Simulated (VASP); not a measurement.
# BeCo (Cmmm) in VASP: single point with PBEsol

Aim: the single point of BeCo with PBEsol.

All numbers are computed with VASP 6.6.1; they aren't measurements. Logs are shortened: lines on timing, memory, paths and dates and some standing lists are left out, and cuts for length are marked.

## Step 1: The cell of the first run

Symmetry: Cmmm, No. 65, orthorhombic system. The conventional cell has a = 3.667 Å, b = 3.704 Å, c = 2.606 Å, α = 90.00°, β = 90.00°, γ = 90.00°. Be (site symmetry mmm) has 8 Co at 2.25 to 2.26 Å and 6 Be at 2.61 Å within 3.0 Å. Co (site symmetry mmm) has 8 Be at 2.25 to 2.26 Å and 6 Co at 2.61 Å within 3.0 Å.

## Step 2: Single point, PBEsol, collinear spin, ferromagnetic start (strain +0.0100 x Voigt [0, 0, 0, 0, 0, 1])

INCAR

```
ALGO     = Normal         # electronic algorithm
EDIFF    = 1E-6           # SCF threshold, eV
ENCUT    = 520            # plane-wave cutoff, eV
GGA      = PS             # functional
ISIF     = 2              # what is computed and relaxed
ISMEAR   = 0              # smearing method
ISPIN    = 2              # spin polarisation
LASPH    = T              # aspherical terms in the spheres
LCHARG   = F              # write CHGCAR
LMAXMIX  = 4              # l up to which the mixer works
LORBIT   = 11             # projections on sites
LREAL    = F              # projectors in reciprocal space
LWAVE    = F              # write WAVECAR
MAGMOM   = 0 0.49         # initial moments
NBANDS   = 16             # bands
NELM     = 150            # most SCF steps
PREC     = Accurate       # precision mode
SIGMA    = 0.15           # smearing width, eV
```

KPOINTS

```
k-points
0
Gamma
  18 18 18
```

POSCAR

```
BeCo
1.0
    2.6060000000      0.0130300000      0.0000000000
    0.0130300000      2.6060000000      0.0000000000
    0.0000000000      0.0000000000      2.6060000000
Be Co
1 1
Direct
    0.0000000000      0.0000000000      0.0000000000
    0.5000000000      0.5000000000      0.5000000000
```

Potentials or basis: VASP PAW PBE potentials, release 64 (Be, Co).

Command:

```console
cat potpaw_PBE.64/Be/POTCAR potpaw_PBE.64/Co/POTCAR > POTCAR
mpirun -np 1 vasp_std > vasp.out
```

OUTCAR:

```text
EDIFF = 1E-6
   ENCUT = 520
   GGA = PS
   ISIF = 2
   ISMEAR = 0
   ISPIN = 2
   LASPH = T
   LORBIT = 11
   LREAL = F
   NELM = 150
   PREC = Accurate

 ion  position               nearest neighbor table
   1  0.000  0.000  0.000-   2 2.25   2 2.25   2 2.25   2 2.25   2 2.26   2 2.26   2 2.26   2 2.26

   2  0.500  0.500  0.500-   1 2.25   1 2.25   1 2.25   1 2.25   1 2.26   1 2.26   1 2.26   1 2.26

  LATTYP: Found a base centered orthorhombic cell.
 ALAT       =     3.6670133408
 B/A-ratio  =     1.0100502513
 C/A-ratio  =     0.7106600816

  Lattice vectors:

 A1 = (  -0.0130300000,  -2.6060000000,   0.0000000000)
 A2 = (   2.6060000000,   0.0130300000,   0.0000000000)
 A3 = (   0.0000000000,   0.0000000000,   2.6060000000)

Analysis of symmetry for initial positions (statically):
=====================================================================
 Subroutine PRICEL returns:
 Original cell was already a primitive cell.

 Routine SETGRP: Setting up the symmetry group for a
 base centered orthorhombic supercell.

 Subroutine GETGRP returns: Found  8 space group operations
 (whereof  8 operations were pure point group operations)
 out of a pool of  8 trial point group operations.

The static configuration has the point symmetry D_2h.

Analysis of symmetry for dynamics (positions and initial velocities):
=====================================================================
 Subroutine PRICEL returns:
 Original cell was already a primitive cell.

 Routine SETGRP: Setting up the symmetry group for a
 base centered orthorhombic supercell.

 Subroutine GETGRP returns: Found  8 space group operations
 (whereof  8 operations were pure point group operations)
 out of a pool of  8 trial point group operations.

The dynamic configuration has the point symmetry D_2h.

Analysis of structural, dynamic, and magnetic symmetry:
=====================================================================
 Subroutine PRICEL returns:
 Original cell was already a primitive cell.

 Routine SETGRP: Setting up the symmetry group for a
 base centered orthorhombic supercell.

 Subroutine GETGRP returns: Found  8 space group operations
 (whereof  8 operations were pure point group operations)
 out of a pool of  8 trial point group operations.

The overall configuration has the point symmetry D_2h.

 Subroutine INISYM returns: Found  8 space group operations
 (whereof  8 operations are pure point group operations),
 and found     1 'primitive' translations

----------------------------------------------------------------------------------------

                                     Primitive cell

  volume of cell :      17.6975

  direct lattice vectors                    reciprocal lattice vectors
     2.606000000  0.013030000  0.000000000     0.383739448 -0.001918697  0.000000000
     0.013030000  2.606000000  0.000000000    -0.001918697  0.383739448  0.000000000
     0.000000000  0.000000000  2.606000000     0.000000000  0.000000000  0.383729854

  length of vectors
     2.606032575  2.606032575  2.606000000     0.383744244  0.383744244  0.383729854

  position of ions in fractional coordinates (direct lattice)
     0.000000000  0.000000000  0.000000000
     0.500000000  0.500000000  0.500000000

  ion indices of the primitive-cell ions
   primitive index   ion index
                 1           1
                 2           2

----------------------------------------------------------------------------------------

 KPOINTS: k-points

Automatic generation of k-mesh.
 Grid dimensions read from file:
 generate k-points for:   18   18   18

 Generating k-lattice:

  Cartesian coordinates                     Fractional coordinates (reciprocal lattice)
     0.021318858 -0.000106594  0.000000000     0.055555556  0.000000000  0.000000000
    -0.000106594  0.021318858  0.000000000     0.000000000  0.055555556  0.000000000
     0.000000000  0.000000000  0.021318325     0.000000000  0.000000000  0.055555556

  Length of vectors
     0.021319125  0.021319125  0.021318325

  Shift w.r.t. Gamma in fractional coordinates (k-lattice)
     0.000000000  0.000000000  0.000000000

 Subroutine IBZKPT returns following result:
 ===========================================

 Found    910 irreducible k-points:

 Following reciprocal coordinates:
            Coordinates               Weight
  0.000000  0.000000  0.000000      1.000000
  0.055556  0.000000  0.000000      4.000000
  0.111111  0.000000  0.000000      4.000000
  0.166667  0.000000  0.000000      4.000000
  0.222222  0.000000  0.000000      4.000000
  0.277778  0.000000  0.000000      4.000000
[... 16 lines left out ...]
 -0.277778  0.055556  0.000000      4.000000
 -0.222222  0.055556  0.000000      4.000000
 [... further k-points ...]
   k-points           NKPTS =    910   k-points in BZ     NKDIM =    910   number of bands    NBANDS=     16
   number of dos      NEDOS =    301   number of ions     NIONS =      2
   total plane-waves  NPLWV =   8000
   dimension x,y,z NGX =    20 NGY =   20 NGZ =   20
   dimension x,y,z NGXF=    40 NGYF=   40 NGZF=   40
   ions per type =               1   1
   NGX,Y,Z   is equivalent  to a cutoff of  12.76, 12.76, 12.76 a.u.
   NGXF,Y,Z  is equivalent  to a cutoff of  25.52, 25.52, 25.52 a.u.
 SYSTEM =  unknown system
   PREC   = accura    normal or accurate (medium, high low for compatibility)
   ISTART =      0    job   : 0-new  1-cont  2-samecut
   ICHARG =      2    charge: 1-file 2-atom 10-const
   ISPIN  =      2    spin polarized calculation?
   LNONCOLLINEAR =      F non collinear calculations
   LSORBIT =      F    spin-orbit coupling
   LASPH  =      T    aspherical Exc in radial PAW
   ENCUT  =  520.0 eV  38.22 Ry    6.18 a.u.   4.85  4.85  4.85*2*pi/ulx,y,z
   NELM   =    150;   NELMIN=  2; NELMDL= -5     # of ELM steps
   EDIFF  = 0.1E-05   stopping-criterion for ELM
   LREAL  =      F    real-space projection
   EDIFFG = 0.1E-04   stopping-criterion for IOM
   NSW    =      0    number of steps for IOM
   IBRION =     -1    ionic relax: 0-MD 1-quasi-New 2-CG
   NFREE  =      0    steps in history (QN), initial steepest desc. (CG)
   ISIF   =      2    stress and relaxation
   ISYM   =      2    0-nonsym 1-usesym 2-fastsym
   POTIM  = 0.5000    time-step for ionic-motion
   TEBEG  =    0.0;   TEEND  =   0.0 temperature during run
   PSTRESS=    0.0 pullay stress
   NELECT =      11.0000    total number of electrons
   NUPDOWN=      -1.0000    fix difference up-down
   EMIN   =  10.00;   EMAX   =-10.00  energy-range for DOS
   EFERMI =   0.00;   METHOD = LEGACY
   ISMEAR =     0;   SIGMA  =   0.15  broadening in eV -4-tet -1-fermi 0-gaus
   EFERMI_NEDOS =   21; number of points for ismear=-14 and -15
   IALGO  =     38    algorithm
   IMIX   =      4    mixing-type and parameters
     AMIX     =   0.40;   BMIX     =  1.00
     AMIX_MAG =   1.60;   BMIX_MAG =  1.00
  volume/ion in A,a.u.               =       8.85        59.71
  Fermi-wavevector in a.u.,A,eV,Ry     =   1.397124  2.640181 26.557964  1.951955
  Thomas-Fermi vector in A             =   2.520411
   LORBIT       =     11    0 simple, 1 ext, 2 COOP (PROOUT), +10 PAW based schemes
   GGA     = PS    functional components
   LHFCALC =     F    Hartree Fock is set to
   AEXX    =    0.0000 exact exchange contribution
   IVDW    =     0    specifies the selected vdW correction
   LEPSILON=     F    determine dielectric tensor
   LRPA    =     F    only Hartree local field effects (RPA)
 spin polarized calculation
 Gauss-broadening in eV      SIGMA  =   0.15
  energy-cutoff  :      520.00
  volume of cell :       17.70
 maximum number of plane-waves:       490
   NGX =  9   NGY =  9   NGZ =  9

 number of electron      10.9999998 magnetization       0.3780853

 Free energy of the ion-electron system (eV)
  ---------------------------------------------------
  ext. energy  EPLUGINS =         0.00000000
  ---------------------------------------------------
  free energy    TOTEN  =       -12.37358484 eV

  energy without entropy =      -12.35228040  energy(sigma->0) =      -12.36293262

 E-fermi :   8.6441     XC(G=0): -12.6023

 val. band max:        8.6440090714   @ k =  -0.3889   0.1667   0.3333
 cond. band min:       8.6444156270   @ k =  -0.2222   0.1667   0.0000
 fundamental gap:      0.0004065556
 Fermi energy:         8.6441458992

 spin component 1

 k-point     1 :       0.0000    0.0000    0.0000
  band No.  band energies     occupation
      1      -0.8572      1.00000
      2       5.8621      1.00000
      3       5.8628      1.00000
      4       8.3855      0.99262
      5       8.3899      0.99173
      6       8.3950      0.99059
[... 8 lines left out ...]
     15      37.9954      0.00000
     16      39.5476      0.00000

 k-point     2 :       0.0556    0.0000    0.0000
  band No.  band energies     occupation
      1      -0.7945      1.00000
      2       5.8706      1.00000
      3       5.8759      1.00000
      4       8.3464      0.99750
      5       8.3467      0.99748
      6       8.3936      0.99091
[... 8 lines left out ...]
     15      37.6767      0.00000
     16      38.8234      0.00000
[... 387 lines left out ...]
      5       7.6579      1.00000
      6       8.4151      0.98459
[... 8 lines left out ...]
     15      33.7806      0.00000
     16      36.8509      0.00000

 k-point    24 :      -0.2222    0.0556    0.0000
  band No.  band energies     occupation
      1       0.1806      1.00000
      2       5.8959      1.00000
      3       6.0615      1.00000
      4       7.8087      1.00000
      5       7.8534      1.00000
      6       8.3973      0.99003
[... 8 lines left out ...]
     15      34.9563      0.00000
     16      36.2523      0.00000

 [... further k-points ...]

 spin component 2

 k-point     1 :       0.0000    0.0000    0.0000
  band No.  band energies     occupation
      1      -0.8510      1.00000
      2       6.1365      1.00000
      3       6.1372      1.00000
      4       8.8378      0.03395
      5       8.8488      0.02682
      6       8.8610      0.02043
[... 8 lines left out ...]
     15      38.0589      0.00000
     16      39.5526      0.00000

 k-point     2 :       0.0556    0.0000    0.0000
  band No.  band energies     occupation
      1      -0.7882      1.00000
      2       6.1427      1.00000
      3       6.1509      1.00000
      4       8.8002      0.07066
      5       8.8023      0.06799
      6       8.8551      0.02337
[... 8 lines left out ...]
     15      37.7377      0.00000
     16      38.8344      0.00000
[... 387 lines left out ...]
      5       8.0714      1.00000
      6       8.8761      0.01437
[... 8 lines left out ...]
     15      33.8323      0.00000
     16      36.8773      0.00000

 k-point    24 :      -0.2222    0.0556    0.0000
  band No.  band energies     occupation
      1       0.1875      1.00000
      2       6.1211      1.00000
      3       6.3435      1.00000
      4       8.2287      0.99996
      5       8.2764      0.99974
      6       8.8579      0.02194
[... 8 lines left out ...]
     15      34.9958      0.00000
     16      36.2918      0.00000

 [... further k-points ...]

------------------------ aborting loop because EDIFF is reached ----------------------------------------

  FORCE on cell =-STRESS in cart. coord.  units (eV):
  Direction    XX          YY          ZZ          XY          YZ          ZX
  --------------------------------------------------------------------------------------
  -------------------------------------------------------------------------------------
  Total       -0.9873900     -0.9873900     -0.9861042     -0.1587244      0.0000000      0.0000000
  in kB      -89.3895826    -89.3895826    -89.2731841    -14.3695096      0.0000000      0.0000000
  external PRESSURE =     -89.3507831 kB  Pullay stress =       0.0000000 kB

 VOLUME and BASIS-vectors are now :
 -----------------------------------------------------------------------------
  energy-cutoff  :      520.00
  volume of cell :       17.70
      direct lattice vectors                 reciprocal lattice vectors
     2.606000000  0.013030000  0.000000000     0.383739448 -0.001918697  0.000000000
     0.013030000  2.606000000  0.000000000    -0.001918697  0.383739448  0.000000000
     0.000000000  0.000000000  2.606000000     0.000000000  0.000000000  0.383729854

 POSITION                                       TOTAL-FORCE (eV/Angst)
 -----------------------------------------------------------------------------------
      0.00000      0.00000      0.00000        -0.000000      0.000000      0.000000
      1.30951      1.30951      1.30300         0.000000      0.000000      0.000000
 -----------------------------------------------------------------------------------
    total drift:                               -0.000000      0.000000     -0.000000

  FREE ENERGIE OF THE ION-ELECTRON SYSTEM (eV)
  ---------------------------------------------------
  free  energy   TOTEN  =       -12.3735848362 eV

  energy  without entropy=      -12.3522804029  energy(sigma->0) =      -12.36293262

 total charge

# of ion       s       p       d       tot
------------------------------------------
    1        0.452   0.715   0.000   1.167
    2        0.476   0.561   7.418   8.455
--------------------------------------------------
tot          0.928   1.277   7.418   9.622

 magnetization (x)

# of ion       s       p       d       tot
------------------------------------------
    1       -0.005  -0.017   0.000  -0.022
    2        0.000   0.001   0.402   0.403
--------------------------------------------------
tot         -0.005  -0.016   0.402   0.381
```

Run time: 6.6 min. Hardware: 1 thread of Intel Xeon 8481C, shared host; peak memory 0.48 GiB.

What came out:

| Item | Value |
| --- | --- |
| Free energy | -12.3736 eV |
| Pressure | -8.9 GPa |
| Net moment | 0.38 μB per cell |
| Site moments | Be -0.02; Co +0.40 μB |
| Valence electrons inside the program's atomic spheres | Be 1.17; Co 8.46 |

Caveat: the cell differs from its parent crystal (strain +0.0100 x Voigt [0, 0, 0, 0, 0, 1]); the cell stands under tension; the PAW data sets were made with another functional, which shifts forces and pressure a little.
